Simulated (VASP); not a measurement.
# Ba2YFe3O8 (P4/mmm) in VASP: single point with PBEsol+U

Aim: the single point of Ba2YFe3O8 with PBEsol+U.

Program: VASP 6.6.1. These are calculated values, not measurements. Logs are shortened: lines on timing, memory, paths and dates and some standing lists are left out, and cuts for length are marked.

### Step 1. The cell of the first run

Symmetry: P4/mmm, No. 123, tetragonal system. Conventional cell: a = 3.969 Å, b = 3.969 Å, c = 12.093 Å, α = 90.00°, β = 90.00°, γ = 90.00°. Within 3.7 Å of Ba (site symmetry 4mm) lie 12 O at 2.79 to 3.33 Å and 8 Fe at 3.43 to 3.53 Å. Y (site symmetry 4/mmm) has 8 O at 2.43 Å within 3.2 Å. Fe (site symmetry 4mm) has 5 O at 1.87 to 2.06 Å within 2.5 Å. Fe (site symmetry 4/mmm) has 6 O at 1.98 to 2.23 Å within 2.6 Å. Within 2.9 Å of O (site symmetry 2mm) lie 2 Fe at 2.06 Å and 2 Y at 2.43 Å and 5 O at 2.81 Å. O (site symmetry mmm) has 2 Fe at 1.98 Å within 2.6 Å. O (site symmetry 4mm) has 2 Fe at 1.87 to 2.23 Å within 2.5 Å.

### Step 2. Single point, PBEsol+U, collinear spin, ferrimagnetic start

Input file INCAR:

```
PREC     = Accurate       # precision mode
ENCUT    = 520            # plane-wave cutoff, eV
EDIFF    = 1E-6           # SCF threshold, eV
ISMEAR   = -1             # smearing method
SIGMA    = 0.02           # smearing width, eV
LREAL    = F              # projectors in reciprocal space
LASPH    = T              # aspherical terms in the spheres
NELM     = 150            # most SCF steps
ALGO     = Normal         # electronic algorithm
ISIF     = 2              # what is computed and relaxed
LWAVE    = F              # write WAVECAR
LCHARG   = F              # write CHGCAR
ISPIN    = 2              # spin polarisation
MAGMOM   = 0 0 0 4.07 -4.2 4.07 0.22 0.22 -0.2 0.15 0.22 0.22 0.15 -0.2 # initial moments
LORBIT   = 11             # projections on sites
LMAXMIX  = 4              # l up to which the mixer works
LDAU     = T              # DFT+U
LDAUTYPE = 2            
LDAUL    = -1 -1 2 -1     # shell
LDAUU    = 0 0 4.5 0      # U, eV
LDAUJ    = 0 0 0 0      
LDAUPRINT= 1            
GGA      = PS             # functional
NBANDS   = 68             # bands
KPAR     = 4
```

Input file KPOINTS:

```
Automatic mesh
0
Gamma
  8 8 4
```

Input file POSCAR:

```
Ba2YFe3O8
1.0
    3.9685430000      0.0000000000      0.0000000000
    0.0000000000      3.9685430000      0.0000000000
    0.0000000000      0.0000000000     12.0929680000
Ba Y Fe O
2 1 3 8
Direct
    0.5000000000      0.5000000000      0.1623990000
    0.5000000000      0.5000000000      0.8376010000
    0.5000000000      0.5000000000      0.5000000000
    0.0000000000      0.0000000000      0.3395090000
    0.0000000000      0.0000000000      0.0000000000
    0.0000000000      0.0000000000      0.6604910000
    0.0000000000      0.5000000000      0.3837220000
    0.5000000000      0.0000000000      0.3837220000
    0.5000000000      0.0000000000      0.0000000000
    0.0000000000      0.0000000000      0.1846420000
    0.0000000000      0.5000000000      0.6162780000
    0.5000000000      0.0000000000      0.6162780000
    0.0000000000      0.0000000000      0.8153580000
    0.0000000000      0.5000000000      0.0000000000
```

Potentials or basis: VASP PAW PBE potentials, release 64 (Ba_sv, Y_sv, Fe, O).

Launch:

```
$ cat potpaw_PBE.64/Ba_sv/POTCAR potpaw_PBE.64/Y_sv/POTCAR potpaw_PBE.64/Fe/POTCAR potpaw_PBE.64/O/POTCAR > POTCAR
$ mpirun -np 4 vasp_std > vasp.out
```

OUTCAR:

```text
PREC = Accurate
   ENCUT = 520
   EDIFF = 1E-6
   ISMEAR = -1
   LREAL = F
   LASPH = T
   NELM = 150
   ISIF = 2
   ISPIN = 2
   LORBIT = 11
   GGA = PS

 ion  position               nearest neighbor table
   1  0.500  0.500  0.162-   9 2.79  14 2.79   9 2.79  14 2.79  10 2.82  10 2.82  10 2.82  10 2.82
                             7 3.33   8 3.33   8 3.33   7 3.33   5 3.43   5 3.43   5 3.43   5 3.43
   2  0.500  0.500  0.838-   9 2.79  14 2.79   9 2.79  14 2.79  13 2.82  13 2.82  13 2.82  13 2.82
                            11 3.33  11 3.33  12 3.33  12 3.33   5 3.43   5 3.43   5 3.43   5 3.43
   3  0.500  0.500  0.500-   7 2.43   8 2.43  11 2.43  12 2.43   8 2.43  12 2.43   7 2.43  11 2.43
                             4 3.41   6 3.41   4 3.41   6 3.41   4 3.41   6 3.41   4 3.41   6 3.41
   4  0.000  0.000  0.340-  10 1.87   8 2.06   7 2.06   7 2.06   8 2.06   3 3.41   3 3.41   3 3.41
                             3 3.41   1 3.53   1 3.53   1 3.53   1 3.53
   5  0.000  0.000  0.000-   9 1.98  14 1.98  14 1.98   9 1.98  13 2.23  10 2.23   1 3.43   2 3.43
                             1 3.43   1 3.43   2 3.43   2 3.43   1 3.43   2 3.43
   6  0.000  0.000  0.660-  13 1.87  12 2.06  11 2.06  11 2.06  12 2.06   3 3.41   3 3.41   3 3.41
                             3 3.41   2 3.53   2 3.53   2 3.53   2 3.53
   7  0.000  0.500  0.384-   4 2.06   4 2.06   3 2.43   3 2.43   1 3.33   1 3.33
   8  0.500  0.000  0.384-   4 2.06   4 2.06   3 2.43   3 2.43   1 3.33   1 3.33
   9  0.500  0.000  0.000-   5 1.98   5 1.98   1 2.79   1 2.79   2 2.79   2 2.79
  10  0.000  0.000  0.185-   4 1.87   5 2.23   1 2.82   1 2.82   1 2.82   1 2.82
  11  0.000  0.500  0.616-   6 2.06   6 2.06   3 2.43   3 2.43   2 3.33   2 3.33
  12  0.500  0.000  0.616-   6 2.06   6 2.06   3 2.43   3 2.43   2 3.33   2 3.33
  13  0.000  0.000  0.815-   6 1.87   5 2.23   2 2.82   2 2.82   2 2.82   2 2.82
  14  0.000  0.500  0.000-   5 1.98   5 1.98   1 2.79   2 2.79   1 2.79   2 2.79

  LATTYP: Found a simple tetragonal cell.
 ALAT       =     3.9685430000
 C/A-ratio  =     3.0472059897

  Lattice vectors:

 A1 = (   3.9685430000,   0.0000000000,   0.0000000000)
 A2 = (   0.0000000000,   3.9685430000,   0.0000000000)
 A3 = (   0.0000000000,   0.0000000000,  12.0929680000)

Analysis of symmetry for initial positions (statically):
=====================================================================
 Subroutine PRICEL returns:
 Original cell was already a primitive cell.

 Routine SETGRP: Setting up the symmetry group for a
 simple tetragonal supercell.

 Subroutine GETGRP returns: Found 16 space group operations
 (whereof 16 operations were pure point group operations)
 out of a pool of 16 trial point group operations.

The static configuration has the point symmetry D_4h.

Analysis of symmetry for dynamics (positions and initial velocities):
=====================================================================
 Subroutine PRICEL returns:
 Original cell was already a primitive cell.

 Routine SETGRP: Setting up the symmetry group for a
 simple tetragonal supercell.

 Subroutine GETGRP returns: Found 16 space group operations
 (whereof 16 operations were pure point group operations)
 out of a pool of 16 trial point group operations.

The dynamic configuration has the point symmetry D_4h.

Analysis of structural, dynamic, and magnetic symmetry:
=====================================================================
 Subroutine PRICEL returns:
 Original cell was already a primitive cell.

 Routine SETGRP: Setting up the symmetry group for a
 simple tetragonal supercell.

 Subroutine GETGRP returns: Found 16 space group operations
 (whereof 16 operations were pure point group operations)
 out of a pool of 16 trial point group operations.

The overall configuration has the point symmetry D_4h.

[... 160 lines left out ...]
 maximum number of plane-waves:      5185
 NGX is ok and might be reduce to    30
   NGX = 15   NGY = 15   NGZ = 45

atom =   4  type =  3  l = 2

 onsite density matrix

spin component  1
[... 83 lines left out ...]
  o =  0.0737  v =  0.0000  0.0000  0.0000  0.0000  0.0000  1.0000  0.0000  0.0000  0.0000  0.0000      0.0000  0.0000  0.0000  0.0000  0.0000  0.0000  0.0000  0.0000  0.0000  0.0000
  o =  0.1278  v =  0.0000  0.0000  0.0000  0.0000  0.0000  0.0000  0.7996  0.0000 -0.6005 -0.0000      0.0000  0.0000  0.0000  0.0000  0.0000  0.0000  0.0000  0.0000  0.0000  0.0000
  o =  0.1278  v =  0.0000  0.0000  0.0000  0.0000  0.0000  0.0000 -0.6005 -0.0000 -0.7996  0.0000      0.0000  0.0000  0.0000  0.0000  0.0000  0.0000  0.0000  0.0000  0.0000  0.0000
  o =  0.2368  v =  0.0000  0.0000  0.0000  0.0000  0.0000  0.0000  0.0000  0.0000  0.0000 -1.0000      0.0000  0.0000  0.0000  0.0000  0.0000  0.0000  0.0000  0.0000  0.0000  0.0000
  o =  0.2963  v =  0.0000  0.0000  0.0000  0.0000  0.0000  0.0000 -0.0000 -1.0000  0.0000 -0.0000      0.0000  0.0000  0.0000  0.0000  0.0000  0.0000  0.0000  0.0000  0.0000  0.0000
  o =  0.9786  v =  1.0000  0.0000  0.0000  0.0000  0.0000  0.0000  0.0000  0.0000  0.0000  0.0000      0.0000  0.0000  0.0000  0.0000  0.0000  0.0000  0.0000  0.0000  0.0000  0.0000
  o =  0.9893  v =  0.0000 -0.1507 -0.0000 -0.9886 -0.0000  0.0000  0.0000  0.0000  0.0000  0.0000      0.0000  0.0000  0.0000  0.0000  0.0000  0.0000  0.0000  0.0000  0.0000  0.0000
  o =  0.9893  v =  0.0000  0.9886 -0.0000 -0.1507 -0.0000  0.0000  0.0000  0.0000  0.0000  0.0000      0.0000  0.0000  0.0000  0.0000  0.0000  0.0000  0.0000  0.0000  0.0000  0.0000
  o =  1.0099  v =  0.0000  0.0000  1.0000 -0.0000 -0.0000  0.0000  0.0000  0.0000  0.0000  0.0000      0.0000  0.0000  0.0000  0.0000  0.0000  0.0000  0.0000  0.0000  0.0000  0.0000
  o =  1.0415  v =  0.0000 -0.0000 -0.0000  0.0000 -1.0000  0.0000  0.0000  0.0000  0.0000  0.0000      0.0000  0.0000  0.0000  0.0000  0.0000  0.0000  0.0000  0.0000  0.0000  0.0000

 number of electron     102.9999997 magnetization       5.0000110

 Free energy of the ion-electron system (eV)
  ---------------------------------------------------
  ext. energy  EPLUGINS =         0.00000000
  ---------------------------------------------------
  free energy    TOTEN  =      -103.74589883 eV

  energy without entropy =     -103.74460672  energy(sigma->0) =     -103.74525277

 E-fermi :   3.7553     XC(G=0): -11.0583

 val. band max:        3.7315509943   @ k =   0.5000   0.3750   0.2500
 cond. band min:       3.7568305287   @ k =   0.5000   0.3750   0.0000
 fundamental gap:      0.0252795343
 Fermi energy:         3.7552632952

 spin component 1

 k-point     1 :       0.0000    0.0000    0.0000
  band No.  band energies     occupation
      1     -37.9430      1.00000
      2     -22.6777      1.00000
      3     -22.6154      1.00000
      4     -18.3220      1.00000
      5     -17.9436      1.00000
      6     -17.9436      1.00000
[... 3161 lines left out ...]
     62       8.8939      0.00000
     63       9.1948      0.00000

 [... further k-points ...]

 [bands above 63 left out]

------------------------ aborting loop because EDIFF is reached ----------------------------------------

  FORCE on cell =-STRESS in cart. coord.  units (eV):
  Direction    XX          YY          ZZ          XY          YZ          ZX
  --------------------------------------------------------------------------------------
  -------------------------------------------------------------------------------------
  Total       -8.6405572     -8.6405572     -9.0206155      0.0000000      0.0000000      0.0000000
  in kB      -72.6870841    -72.6870841    -75.8842543      0.0000000      0.0000000      0.0000000
  external PRESSURE =     -73.7528075 kB  Pullay stress =       0.0000000 kB

 VOLUME and BASIS-vectors are now :
 -----------------------------------------------------------------------------
  energy-cutoff  :      520.00
  volume of cell :      190.46
      direct lattice vectors                 reciprocal lattice vectors
     3.968543000  0.000000000  0.000000000     0.251981647  0.000000000  0.000000000
     0.000000000  3.968543000  0.000000000     0.000000000  0.251981647  0.000000000
     0.000000000  0.000000000 12.092968000     0.000000000  0.000000000  0.082692686

 POSITION                                       TOTAL-FORCE (eV/Angst)
 -----------------------------------------------------------------------------------
      1.98427      1.98427      1.96389        -0.000000      0.000000     -0.036275
      1.98427      1.98427     10.12908         0.000000      0.000000      0.036275
      1.98427      1.98427      6.04648        -0.000000     -0.000000     -0.000000
      0.00000      0.00000      4.10567        -0.000000     -0.000000     -0.049929
      0.00000      0.00000      0.00000        -0.000000     -0.000000     -0.000000
      0.00000      0.00000      7.98730        -0.000000      0.000000      0.049929
      0.00000      1.98427      4.64034        -0.000000      0.000000     -0.043318
      1.98427      0.00000      4.64034        -0.000000     -0.000000     -0.043318
      1.98427      0.00000      0.00000        -0.000000     -0.000000     -0.000000
      0.00000      0.00000      2.23287        -0.000000     -0.000000      0.174082
      0.00000      1.98427      7.45263         0.000000     -0.000000      0.043318
      1.98427      0.00000      7.45263        -0.000000     -0.000000      0.043318
      0.00000      0.00000      9.86010        -0.000000     -0.000000     -0.174082
      0.00000      1.98427      0.00000        -0.000000     -0.000000     -0.000000
 -----------------------------------------------------------------------------------
    total drift:                                0.000000      0.000000      0.000000

  FREE ENERGIE OF THE ION-ELECTRON SYSTEM (eV)
  ---------------------------------------------------
  free  energy   TOTEN  =      -103.7458988322 eV

  energy  without entropy=     -103.7446067172  energy(sigma->0) =     -103.74525277

 total charge

# of ion       s       p       d       f       tot
--------------------------------------------------
    1        2.003   5.615   0.316   0.000   7.934
    2        2.003   5.615   0.316   0.000   7.934
    3        2.159   6.388   0.848   0.119   9.514
    4        0.383   0.521   5.845   0.000   6.749
    5        0.379   0.532   5.801   0.000   6.712
    6        0.383   0.521   5.845   0.000   6.749
    7        1.550   3.425   0.000   0.000   4.975
    8        1.550   3.425   0.000   0.000   4.975
    9        1.553   3.436   0.000   0.000   4.989
   10        1.557   3.405   0.000   0.000   4.963
   11        1.550   3.425   0.000   0.000   4.975
   12        1.550   3.425   0.000   0.000   4.975
   13        1.557   3.405   0.000   0.000   4.963
   14        1.553   3.436   0.000   0.000   4.989
--------------------------------------------------
tot         19.730  46.575  18.970   0.119  85.394

 magnetization (x)

# of ion       s       p       d       f       tot
--------------------------------------------------
    1       -0.000  -0.001  -0.000   0.000  -0.001
    2       -0.000  -0.001  -0.000   0.000  -0.001
    3        0.003   0.008  -0.000   0.003   0.013
    4        0.021   0.049   4.140   0.000   4.211
    5       -0.031  -0.030  -4.183   0.000  -4.244
    6        0.021   0.049   4.140   0.000   4.211
    7        0.011   0.173   0.000   0.000   0.183
    8        0.011   0.173   0.000   0.000   0.183
    9       -0.011  -0.176   0.000   0.000  -0.187
   10        0.001   0.146   0.000   0.000   0.146
   11        0.011   0.173   0.000   0.000   0.183
   12        0.011   0.173   0.000   0.000   0.183
   13        0.001   0.146   0.000   0.000   0.146
   14       -0.011  -0.176   0.000   0.000  -0.187
--------------------------------------------------
tot          0.036   0.705   4.097   0.003   4.840
```

Wall time 9.5 min (4 MPI ranks of Intel Xeon Platinum 8259CL at 2.50GHz (Skylake/Cascade Lake), shared host); peak memory 0.95 GiB.

What came out:

```
Free energy                                           : -103.7459 eV
Pressure                                              : -7.4 GPa
Largest force                                         : 0.174 eV/Å
Net moment                                            : 5.00 μB per cell
Site moments                                          : Ba -0.00; Y +0.01; Fe +4.21, -4.24 (each value once); O +0.18, -0.19, +0.15 (each value once) μB
Valence electrons inside the program's atomic spheres : Ba 7.93; Y 9.51; Fe 6.75, 6.71 (each value once); O 4.97, 4.99, 4.96 (each value once)
```

Forces in eV/Å, atoms in the order of the input:
```
Ba   0.000  0.000 -0.036
Ba   0.000  0.000  0.036
Y    0.000  0.000  0.000
Fe   0.000  0.000 -0.050
Fe   0.000  0.000  0.000
Fe   0.000  0.000  0.050
O    0.000  0.000 -0.043
O    0.000  0.000 -0.043
O    0.000  0.000  0.000
O    0.000  0.000  0.174
O    0.000  0.000  0.043
O    0.000  0.000  0.043
O    0.000  0.000 -0.174
O    0.000  0.000  0.000
```

Stress tensor (GPa, compression positive):
```
-7.27  0.00  0.00
 0.00 -7.27  0.00
 0.00  0.00 -7.59
```

Eigenvalues of the final occupation matrices:
| site | spin | trace | eigenvalues |
| --- | --- | --- | --- |
| site 4 d | 1 | 5.01 | 0.98 0.99 0.99 1.01 1.04 |
| site 4 d | 2 | 0.86 | 0.07 0.13 0.13 0.24 0.30 |
| site 5 d | 1 | 0.82 | 0.10 0.10 0.12 0.22 0.29 |
| site 5 d | 2 | 5.01 | 0.98 0.98 0.99 1.01 1.06 |
| site 6 d | 1 | 5.01 | 0.98 0.99 0.99 1.01 1.04 |
| site 6 d | 2 | 0.86 | 0.07 0.13 0.13 0.24 0.30 |

Caveat: the cell stands under tension; the PAW data sets were made with another functional, which shifts forces and pressure a little; spin-orbit coupling is left out, which moves the levels of the heavy elements. The state reached can hang on the start; a lower one may exist.
